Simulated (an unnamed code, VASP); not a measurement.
# Cross-check of Be48H95 (V_H1) between VASP and the unnamed code

One calculation is typed for both programs; each brings its own data sets. How far apart do they land? The cell is taken from a series of runs on this material, whose earlier steps may have relaxed, scaled, displaced or heated it; both programs get it as it stands.

Calculated with the unnamed code; plane waves, with VASP 6.6.1 beside it; PBEsol.

**1. The structure**

The cell holds 143 atoms: 48 Be and 95 H. Its edges and angles: a = 12.225 Å, b = 12.225 Å, c = 12.225 Å, α = 141.9°, β = 88.5°, γ = 103.9°. It derives from BeH2 (BeH2 (Ibam)). Nearest the centre at fractional (0.622, 0.447, 0.415): H102 at 2.12 Å, H121 at 2.24 Å, H107 at 2.41 Å, H137 at 2.45 Å, H114 at 2.47 Å, H143 at 2.47 Å, Be25 at 2.50 Å, H52 at 2.51 Å.

**2. The unnamed code: single point, PBEsol**

The unnamed code runs on its default PAW (the set named soft_2) files.

A single point takes one fixed geometry, so differences don't come from the geometry; what else differs is listed under the comparison.

File input.yaml:

```yaml
crystal:
  lattice:
    - [-3.99332615, 8.75735955, 7.53777216]
    - [3.99332615, -8.75735955, 7.53777216]
    - [3.99332615, 8.75735955, -7.53777216]
  atoms:
    - { symbol: Be, position: [0.12621612366, 0.37715751808, 0.24952612344] }
    - { symbol: Be, position: [0.37812538017, 0.11430603484, 0.24668156155] }
[... 1 atom line left out ...]
    - { symbol: Be, position: [0.33514682897, 0.44122790271, 0.27436794395] }
[... 1 atom line left out ...]
    - { symbol: Be, position: [0.41267187099, 0.18909268153, 0.10292838767] }
[... 17 atom lines left out ...]
    - { symbol: Be, position: [0.4125702269, 0.19263616897, 0.61174879115] }
    - { symbol: H, position: [0.2798953071, 0.19811857948, 0.82999795636] }
[... 1 atom line left out ...]
    - { symbol: H, position: [0.37981522306, 0.05508942313, 0.59037999625] }
    - { symbol: H, position: [0.46388498791, 0.29159668548, 0.91758853216] }
    - { symbol: H, position: [0.32650705405, 0.10312241456, 0.95649128281] }
[... 11 atom lines left out ...]
    - { symbol: Be, position: [0.16639474969, 0.56029372043, 0.22434281115] }
[... 1 atom line left out ...]
    - { symbol: H, position: [0.28315618383, 0.69752421196, 0.32500880322] }
    - { symbol: H, position: [0.12854303856, 0.54474125434, 0.32452698977] }
    - { symbol: H, position: [0.38616834851, 0.55648206132, 0.0883928973] }
    - { symbol: H, position: [0.4686583723, 0.79630131093, 0.41841695946] }
    - { symbol: H, position: [0.34234006069, 0.61783131079, 0.45840018955] }
    - { symbol: H, position: [0.09275217223, 0.63588658172, 0.22357295646] }
    - { symbol: H, position: [0.16334145146, 0.88477650212, 0.04078191218] }
[... 1 atom line left out ...]
    - { symbol: H, position: [0.02720428126, 0.71942377116, 0.09203899663] }
    - { symbol: H, position: [0.12005300095, 0.95221299993, 0.41811638015] }
[... 3 atom lines left out ...]
    - { symbol: Be, position: [0.37342412434, 0.6209777952, 0.74652340037] }
[... 2 atom lines left out ...]
    - { symbol: Be, position: [0.16668474999, 0.55962172922, 0.72473953814] }
[... 11 atom lines left out ...]
    - { symbol: H, position: [0.37118607694, 0.95882485248, 0.6807490174] }
[... 5 atom lines left out ...]
    - { symbol: Be, position: [0.67601813138, 0.05892300604, 0.2060659066] }
[... 9 atom lines left out ...]
    - { symbol: H, position: [0.52343106849, 0.19318191484, 0.05829424471] }
[... 9 atom lines left out ...]
    - { symbol: H, position: [0.62763914041, 0.0300120779, 0.81391542081] }
    - { symbol: H, position: [0.87846142733, 0.05997830561, 0.59167684036] }
[... 3 atom lines left out ...]
    - { symbol: H, position: [0.67548373787, 0.38742962883, 0.55424777832] }
    - { symbol: H, position: [0.91076765681, 0.37613818421, 0.78839452329] }
    - { symbol: H, position: [0.53197195768, 0.21496293762, 0.59768932586] }
    - { symbol: H, position: [0.62395829663, 0.44755317787, 0.92581288677] }
    - { symbol: H, position: [0.87243908478, 0.46004046051, 0.68217672975] }
    - { symbol: H, position: [0.71867198805, 0.30834646099, 0.68528962513] }
[... 6 atom lines left out ...]
    - { symbol: H, position: [0.79088999631, 0.71042021021, 0.33601721097] }
[... 5 atom lines left out ...]
    - { symbol: H, position: [0.65662373634, 0.87128092755, 0.02963178762] }
    - { symbol: H, position: [0.89089292374, 0.86155435367, 0.2820620333] }
[... 2 atom lines left out ...]
    - { symbol: H, position: [0.88649653072, 0.96518684922, 0.186227578] }
[... 7 atom lines left out ...]
    - { symbol: H, position: [0.78310382396, 0.69793980398, 0.83246286977] }
    - { symbol: H, position: [0.62855902088, 0.54910576626, 0.83665408363] }
    - { symbol: H, position: [0.87505073116, 0.55361189104, 0.58888266781] }
[... 2 atom lines left out ...]
    - { symbol: H, position: [0.59250008184, 0.62074403622, 0.71283479887] }
    - { symbol: H, position: [0.66669346063, 0.88874050904, 0.53424074852] }
    - { symbol: H, position: [0.91122351414, 0.86917438368, 0.77731377493] }
    - { symbol: H, position: [0.53112120269, 0.69797546942, 0.5800737365] }
    - { symbol: H, position: [0.62347855286, 0.94041938735, 0.9084961733] }
    - { symbol: H, position: [0.86949279891, 0.95691007226, 0.67441811642] }
    - { symbol: H, position: [0.71895552527, 0.79441620419, 0.66712667379] }
  host:
    repeats: [2, 2, 2]
    atoms:
      - { symbol: Be, position: [0.25, 0.75, 0.5] }
      - { symbol: Be, position: [0.75, 0.25, 0.5] }
      # ... 16 more atoms of the perfect host
basis:
  ecutwfc: 420
  xc_grid: 2
hamiltonian:
  xc: pbesol
kpoints:
  mp_grid: { grid: [1, 1, 1] }
magnetization:
  spin_polarized: true
  initial_magnetization: 1
  spin_locking: { lock_magnetization: hard }
scf:
  occupations: { method: fermi_dirac, width: 0.01 }
  max_iter: 100
output:
  forces: true
  charged_corrections:
    epsilon: [3.63, 3.74, 3.59]
    static_epsilon: [4.37, 5.16, 5.26]
    defect_position: [0.621773, 0.447316, 0.415093]
checkpoint:
  read: "../q0_M1.relax_smeared.run"
  write: "../cc1.q0_M1.l1.25.run"
  compress: false
  write_wavefunctions: false
  write_every: 100000
```

On the command line:

```console
$ dft run input.yaml --threads 4 --pin off --max-ram 7536MiB --backend cpu --events-out ev --progress --plain --runs-dir out
```

Numbers of over 12 decimals in the logs are rounded to 6 here.

The log of the run:

```text
Warning: checkpoint.read: the run can stay near the saved state's solution: 143 site(s) moved relative to the saved geometry (max |Δs| = 9.588e-2 fractional); the SCF starts from the saved state under `checkpoint.density_extrapolation: transplant`, in force with no word given; its orbitals are not used off its sites. A run without `checkpoint.read` takes nothing of the state. A lower free energy from it at the same positions (and U, V and field ramp, if any), with starting moments typed, shows a solution that this start missed, and an equal or higher one rules none out (checkpoint.read, Limitations, in the input reference)
Engine: dft, x86_64-unknown-linux-gnu
Pseudopotentials: kind: paw
Pseudopotential: Be, paw, valence charge 2, recommended cutoff 420 eV (normal), Be.paw
Pseudopotential: H, paw, valence charge 1, recommended cutoff 420 eV (normal), H.paw
Functional definition: PBEsol
  exchange = pbesol_x
  correlation = pbesol_c
Crystal: 143 atoms, lattice volume = 1054.414 Å³
Basis set: ecut = 420 eV, 20653 PW (Γ), exchange–correlation on 180×180×180 points (8 copies of the dense FFT grid, shifted against one another)
Bands: 239, of which v1, the nominal top of the filled ones, is band 96 counted from 1 (95 counted from 0)
Symmetry: 1 space group operations
Space group: P1 (ITA 1), of the structure as read, at distance tolerance 1.0e-4 Å
Magnetic group: BNS 1.1 (UNI 1), of the structure as read, at distance tolerance 1.0e-4 Å
k-points: 1
Non-local potential: Be, projectors of the file, l = 0: 2, l = 1: 2, l = 2: 1
Non-local potential: H, projectors of the file, l = 0: 2, l = 1: 1
PAW form: soft (Blöchl's): semilocal exchange-correlation on the pseudo side does not see the compensation charge
PAW frozen core: Be, regenerated for the run's functional, and the local potential with it (the file was generated under x = pbe(κ = 0.804, μ = 0.219515), c = pbe(β = 0.066725))
PAW one-centre angular grid: Be, 110 points (default); XC on 64 Gauss nodes
PAW one-centre angular grid: H, 110 points (default); XC on 64 Gauss nodes
Initial density: read from a saved state, or passed on in memory by an earlier SCF of this step, an earlier step, the calling program or the single point that the run made first, carried with its atoms to this geometry
Starting moments: Σ|m| = 1 μB on 143 of 143 sites; this step starts from the density that it was given
Initial wavefunctions: pseudopotential atomic-orbital guess
Functional: x = pbesol(κ = 0.804, μ = 0.123457), c = pbesol(β = 0.046)
iter 1 solved again at ethr=2.90e-3 eV; its pass at ethr=3.10e-3 eV (dr2=5.55e0 eV) is discarded
SCF iter   1: F=—  HF=-5823.797662 eV  |F-HF|=—  |Δ(HF+E_count)|=         —  Δρ=1.30e-2 (↑1.30e-2 ↓1.29e-2)  dr2=5.69e0  dr2_m=1.31e-1  M=1.000 μB ∫|m|=1.065 μB  β_m=0.30  ethr=2.90e-3  ⟨swp⟩=3.5  Hψ=3609  notcnv=0
preconditioner: auto → Resta (q_TF=auto, 2.052 Å⁻¹)  ε∞=2.7  [insulator: Δε(μ)=0.188 eV  Ē_g=11.979 eV  σ=0.010 eV  W_gap=1.00  n_scr=150 (ndim 8)  ℏωp=15.8 eV  f_vac=0.004  D(μ)=0.02/eV (n_scr^D=0)  ε∞_Penn≈2.7]
spin=Collinear: Resta preconditioning applied to the charge; magnetization (m = ρ↑ − ρ↓) channel mixes plain (no charge-response kernel on spin).
SCF iter   2: F=—  HF=-5823.101280 eV  |F-HF|=—  |Δ(HF+E_count)|=   6.96e-1  Δρ=9.07e-3 (↑9.07e-3 ↓9.02e-3)  dr2=2.63e0  dr2_m=6.42e-2  M=1.000 μB ∫|m|=1.074 μB  β_m=0.62  ethr=2.90e-3  ⟨swp⟩=1.0  Hψ=478  notcnv=0
SCF iter   3: F=—  HF=-5822.846699 eV  |F-HF|=—  |Δ(HF+E_count)|=   2.55e-1  Δρ=1.74e-3 (↑1.74e-3 ↓8.02e-4)  dr2=2.45e-1  dr2_m=5.90e-3  M=1.000 μB ∫|m|=1.111 μB  β_m=0.55  ethr=1.38e-3  ⟨swp⟩=4.5  Hψ=973  notcnv=0
SCF iter   4: F=—  HF=-5822.831926 eV  |F-HF|=—  |Δ(HF+E_count)|=   1.48e-2  Δρ=4.90e-4 (↑4.90e-4 ↓4.18e-4)  dr2=1.27e-2  dr2_m=4.21e-4  M=1.000 μB ∫|m|=1.114 μB  β_m=0.64  ethr=1.28e-4  ⟨swp⟩=2.0  Hψ=555  notcnv=0  defer=154
SCF iter   5: F=—  HF=-5822.835256 eV  |F-HF|=—  |Δ(HF+E_count)|=   3.33e-3  Δρ=1.36e-4 (↑1.36e-4 ↓1.28e-4)  dr2=7.05e-4  dr2_m=3.58e-5  M=1.000 μB ∫|m|=1.120 μB  β_m=0.77  ethr=6.65e-6  ⟨swp⟩=2.0  Hψ=410  notcnv=0  defer=268
SCF iter   6: F=—  HF=-5822.836207 eV  |F-HF|=—  |Δ(HF+E_count)|=   9.51e-4  Δρ=3.52e-5 (↑3.52e-5 ↓3.00e-5)  dr2=7.16e-5  dr2_m=3.13e-6  M=1.000 μB ∫|m|=1.124 μB  β_m=0.88  ethr=3.69e-7  ⟨swp⟩=2.0  Hψ=415  notcnv=0  defer=268
SCF iter   7: F=—  HF=-5822.836236 eV  |F-HF|=—  |Δ(HF+E_count)|=   2.87e-5  Δρ=7.69e-6 (↑7.35e-6 ↓7.69e-6)  dr2=5.29e-6  dr2_m=5.51e-8  M=1.000 μB ∫|m|=1.125 μB  β_m=0.91  ethr=3.75e-8  ⟨swp⟩=2.0  Hψ=402  notcnv=0  defer=268
SCF iter   8: F=—  HF=-5822.836244 eV  |F-HF|=—  |Δ(HF+E_count)|=   8.12e-6  Δρ=2.01e-6 (↑1.99e-6 ↓2.01e-6)  dr2=3.69e-7  dr2_m=3.00e-9  M=1.000 μB ∫|m|=1.125 μB  β_m=0.94  ethr=2.77e-9  ⟨swp⟩=2.0  Hψ=402  notcnv=0  defer=268
[...]
atom  64  H     -0.02645962    -0.04012846    -0.05154394
  atom  65  H      0.02661674    -0.05702977    -0.01696184
  atom  66  H     -0.00031002     0.00600312     0.00108492
  atom  67  H      0.00992658    -0.00451729     0.00011476
  atom  68  H      0.00492641    -0.01136016    -0.01202883
  atom  69  H      0.02478523     0.02648028     0.02779248
  atom  70  H     -0.01269370     0.01431348    -0.00670555
  atom  71  H     -0.02035305    -0.01119325    -0.04840435
  atom  72  H      0.00063815    -0.02529773    -0.03159630
  atom  73  Be     0.23206365     1.05441960    -1.48808947
  atom  74  Be     0.04766707    -0.07586427    -0.09258409
  atom  75  Be     0.74281469    -1.02678313     0.80666519
  atom  76  Be    -0.13447212    -0.23187752    -0.23808324
  atom  77  Be     0.09346330    -0.17176731     0.03278544
  atom  78  Be     0.05766330    -0.07914929    -0.03252682
  atom  79  H     -0.06046235     0.04655076     0.04126824
  atom  80  H     -0.67802636     0.72075867    -0.38739570
  atom  81  H      0.00580523     0.03501600     0.02862365
  atom  82  H      0.00984963     0.02438073     0.04335611
  atom  83  H      0.07887231     0.05381133     0.02699135
  atom  84  H      0.26338154     0.33294796    -0.48559283
  atom  85  H     -0.73191972    -0.73008994     0.88004612
  atom  86  H     -0.04923240     0.06525070     0.03377085
  atom  87  H      0.15229922    -0.01296389     0.32829636
[...]
atom 136  H      0.03150569     0.01541236     0.01934233
  atom 137  H      0.02298837     0.00081306    -0.00054494
  atom 138  H     -0.23423331     0.01009490     0.04269285
  atom 139  H      0.00597717     0.04990079     0.02721476
  atom 140  H      0.00679269    -0.02881444    -0.04343413
  atom 141  H     -0.01397292     0.00321053    -0.02338429
  atom 142  H      0.00522225     0.02585995     0.01907821
  atom 143  H     -0.01043799     0.05238309     0.03555656
  max |Σ_I F_I| component: 6.00e-6 eV/Å
--- Band table (eV) ---
  k-point 0 ↑: bands = [... 92 lower, -1.0576, -1.0306, -1.0124, 3.7026, 3.8999, 4.0717, 4.1781, 4.2783, ... 139 higher]
  k-point 0 ↓: bands = [... 92 lower, -1.0478, -1.0183, -0.9936, 3.9298, 4.0147, 4.1826, 4.2325, 4.3059, ... 139 higher]
```

It took 16 s on 4 threads of Intel Xeon Platinum 8488C (Sapphire Rapids), shared host; peak memory 2.1 GiB.

**3. VASP: single point, PBEsol**

The same cell, functional, mesh and smearing now go to VASP, with its own data sets.

Lines of VASP's logs that name or quote its potential files are left out.

File INCAR:

```
SYSTEM = Be48H95
PREC = Accurate
ENCUT = 520
EDIFF = 1E-06
NELM = 200
ISMEAR = -1
SIGMA = 0.01
LREAL = Auto
ALGO = Normal
GGA = PS
NBANDS = 195
ISPIN = 2
MAGMOM = 0 -0 0 0 0 0 0 0 0 0 0 0 0 0 0 0 0 0 0 0 0 0 0 0 0.01 0 0.01 0 0 0 0.01 0 0 0 0.01 0 0 0 0.01 0 0.01 0 0 0 0 0 0 0 0 -0 -0 0 0 0 0 0 0 -0 -0 0 -0 0 0 0 0 0 0 0 -0 -0 -0 -0 -0 -0 -0 -0 -0 0 0 0 0 0 -0 0 -0 0 0 -0 0 -0 0 0 0 0 -0 -0 -0 0 0 0 0 -0 0 -0 -0 -0 -0 -0 -0 -0 -0 0 0 -0 0 -0 -0 -0 -0 -0 -0 -0 0 0 0 -0 0 -0 -0 0 0 -0 0 -0 -0 0 -0 0 0 -0 -0 -0 -0
LORBIT = 11
LWAVE = .FALSE.
LCHARG = .FALSE.
ISIF = 2
NUPDOWN = 1
LASPH = .TRUE.
GGA_COMPAT = .FALSE.
```

File POSCAR:

```
Be48H95
1.0
   -3.9933261508      8.7573595481      7.5377721599
    3.9933261508     -8.7573595481      7.5377721599
    3.9933261508      8.7573595481     -7.5377721599
Be H
48 95
Direct
    0.1262161237      0.3771575181      0.2495261234
    0.3781253802      0.1143060348      0.2466815615
[... 1 atom line left out ...]
    0.3351468290      0.4412279027      0.2743679440
[... 1 atom line left out ...]
    0.4126718710      0.1890926815      0.1029283877
[... 17 atom lines left out ...]
    0.4148674755      0.6866458091      0.6046968320
    0.6267437025      0.3516032368      0.1446443900
[... 1 atom line left out ...]
    0.5787389496      0.2165479926      0.3942741756
    0.8347648312      0.4443212875      0.2752637167
    0.6760181314      0.0589230060      0.2060659066
[... 11 atom lines left out ...]
    0.6719063109      0.5976636067      0.2491932527
[... 1 atom line left out ...]
    0.6257127512      0.8636251995      0.7409469817
    0.8763440391      0.6269161646      0.7550356964
    0.5823439673      0.7984386651      0.8808258312
    0.8342961224      0.9380301918      0.7729933149
    0.6679793459      0.5586957547      0.7318365660
    0.9141101038      0.6884403658      0.6064490676
    0.2896803476      0.1953515162      0.3239121618
[... 1 atom line left out ...]
    0.4025670042      0.0654184815      0.0985163091
    0.4749182746      0.2647308513      0.4149570087
[... 3 atom lines left out ...]
    0.4115218494      0.3682816152      0.2761493650
[... 2 atom lines left out ...]
    0.3771603214      0.4616005541      0.1785643314
[... 11 atom lines left out ...]
    0.3711998408      0.4561109584      0.6765253815
[... 5 atom lines left out ...]
    0.3423400607      0.6178313108      0.4584001895
[... 9 atom lines left out ...]
    0.3777508957      0.5470851479      0.5808552217
[... 9 atom lines left out ...]
    0.7899044703      0.1886081309      0.3277019498
    0.6080360759      0.0654895293      0.3205735103
[... 3 atom lines left out ...]
    0.6190627810      0.1732520553      0.2427937428
    0.6482675345      0.3844799259      0.0611697795
    0.8998587270      0.3595888168      0.2726483195
    0.5234310685      0.1931819148      0.0582942447
    0.8763879194      0.4634873870      0.1794377668
    0.7154820501      0.3087897931      0.1731366498
[... 6 atom lines left out ...]
    0.6754837379      0.3874296288      0.5542477783
[... 5 atom lines left out ...]
    0.7908899963      0.7104202102      0.3360172110
    0.6254357827      0.5451774015      0.3184571709
[... 2 atom lines left out ...]
    0.8367383347      0.6146168650      0.4591833560
[... 7 atom lines left out ...]
    0.7831038240      0.6979398040      0.8324628698
    0.6285590209      0.5491057663      0.8366540836
    0.8750507312      0.5536118910      0.5888826678
[... 2 atom lines left out ...]
    0.5925000818      0.6207440362      0.7128347989
    0.6666934606      0.8887405090      0.5342407485
    0.9112235141      0.8691743837      0.7773137749
    0.5311212027      0.6979754694      0.5800737365
    0.6234785529      0.9404193873      0.9084961733
    0.8694927989      0.9569100723      0.6744181164
    0.7189555253      0.7944162042      0.6671266738
```

File KPOINTS:

```
Automatic mesh
0
Gamma
1 1 1
0 0 0
```

The projector-augmented-wave data sets are Be and H (PBE family, release 64).

On the command line:

```console
$ export OMP_NUM_THREADS=3
$ mpirun -np 1 vasp_gam
```

The log of the run:

```text
[banner, memory and clock lines left out]
running    1 mpi-ranks, on    1 nodes
[...]
Offloading initialized ...    1 GPUs detected
[...]
|                                                                             |
|               ----> ADVICE to this user running VASP <----                  |
|                                                                             |
|     You enforced a specific xc type in the INCAR file but a different       |
|     [... a line on the potential file left out ...]
|     I HOPE YOU KNOW WHAT YOU ARE DOING!                                     |
|                                                                             |

 LDA part: xc-table for (Slater+PW92), standard interpolation
 POSCAR, INCAR and KPOINTS ok, starting setup
[...]
entering main loop
       N       E                     dE             d eps       ncg     rms          rms(c)
DAV:   1     0.646944427168E+03    0.64694E+03   -0.79223E+04   780   0.856E+02
DAV:   2    -0.390154482294E+03   -0.10371E+04   -0.85663E+03  1144   0.182E+02
DAV:   3    -0.527781034048E+03   -0.13763E+03   -0.13485E+03   992   0.571E+01
DAV:   4    -0.530647050620E+03   -0.28660E+01   -0.28568E+01  1000   0.884E+00
[...]
DAV:  17    -0.504211829407E+03   -0.53827E-05   -0.45243E-06   848   0.431E-03    0.607E-03
DAV:  18    -0.504211831143E+03   -0.17360E-05   -0.37060E-06   920   0.512E-03    0.231E-03
DAV:  19    -0.504211831513E+03   -0.37047E-06   -0.25984E-06   848   0.277E-03
   1 F= -.50421183E+03 E0= -.50421183E+03  d E =-.110100E-04  mag=     1.0000
```

Hardware: 1 × NVIDIA H100 80GB HBM3 (shared with other runs) with 1 MPI rank × 3 threads of AMD EPYC 7R13 (Zen 3), shared host.

From OUTCAR (step 3):

```text
 magnetization (x)
# of ion       s       p       d       tot
------------------------------------------
    1        0.000   0.000   0.000   0.001
    2       -0.000  -0.000   0.000  -0.000
    3        0.000   0.001   0.000   0.001
    4        0.001   0.001   0.000   0.002
    5        0.002   0.000   0.000   0.002
    6        0.003   0.001   0.000   0.004
[...]
141       -0.000   0.000   0.000  -0.000
  142       -0.000   0.000   0.000  -0.000
  143       -0.000   0.000   0.000  -0.000
--------------------------------------------------
tot          0.072   0.295   0.000   0.367
```

The run ends at a pressure of 1.05 GPa, with forces up to 1.9 eV/Å.

**4. Differences**

Known differences besides the potentials themselves: VASP starts from the moments at which the unnamed code ended; the cutoff is 420 eV in the unnamed code and 520 eV in VASP (PREC = Accurate, projectors in real space); the unnamed code makes its cores anew for this functional, VASP keeps those of its PBE data sets; site moments are counted in spheres of each program's own size. Total energies have different zeros and are not compared.

Compared:

```tsv
quantity	unnamed code	VASP	difference
total moment, fixed by the input (μB)	1.00	1.00	0.00
moment on Be41 (μB)	0.01	0.06	-0.04
```

Forces on 8 of the 143 atoms, those with the largest forces and the largest differences (eV/Å; atoms numbered as in POSCAR):

```tsv
atom	unnamed code x, y, z	VASP x, y, z
Be25	0.232, 1.054, -1.488	0.224, 1.061, -1.500
Be27	0.743, -1.027, 0.807	0.751, -1.032, 0.795
Be33	0.521, 0.253, 0.149	0.523, 0.260, 0.149
Be41	0.374, -0.395, 0.135	0.376, -0.401, 0.143
H98	-0.678, 0.721, -0.387	-0.681, 0.727, -0.395
H102	0.263, 0.333, -0.486	0.264, 0.320, -0.478
H103	-0.732, -0.730, 0.880	-0.739, -0.736, 0.890
H121	-0.334, 0.040, 0.008	-0.320, 0.045, -0.003
```

The forces differ by 5.8 meV/Å r.m.s., which is 3.5 % of the r.m.s. force of 0.168 eV/Å (both taken over all components).

**5. What came out**

```yaml
r_m_s_force_difference_single_point_pbesol: 5.8 meV/Å
```

**Reading.** The r.m.s. force difference is 5.8 meV/Å (single point, PBEsol), within the 12 meV/Å picked in this series as the mark of a large difference. How closely two codes agree says nothing of how well the functional describes the real material.

[Lines on the potential files, build, host, timing and source positions are cut from VASP's logs without a mark.]

[Logs are printed without paths, hosts, clocks, repeated set-up lines and the standing remarks that a program may print on its own settings, such as how far it seeks lower states.]

[Hosts, paths, dates, database ids (printed as entryN), source tags and the programs' standing remarks are cut or masked in the printed files.]

[VASP runs that did not converge can be left out without a line of their own.]
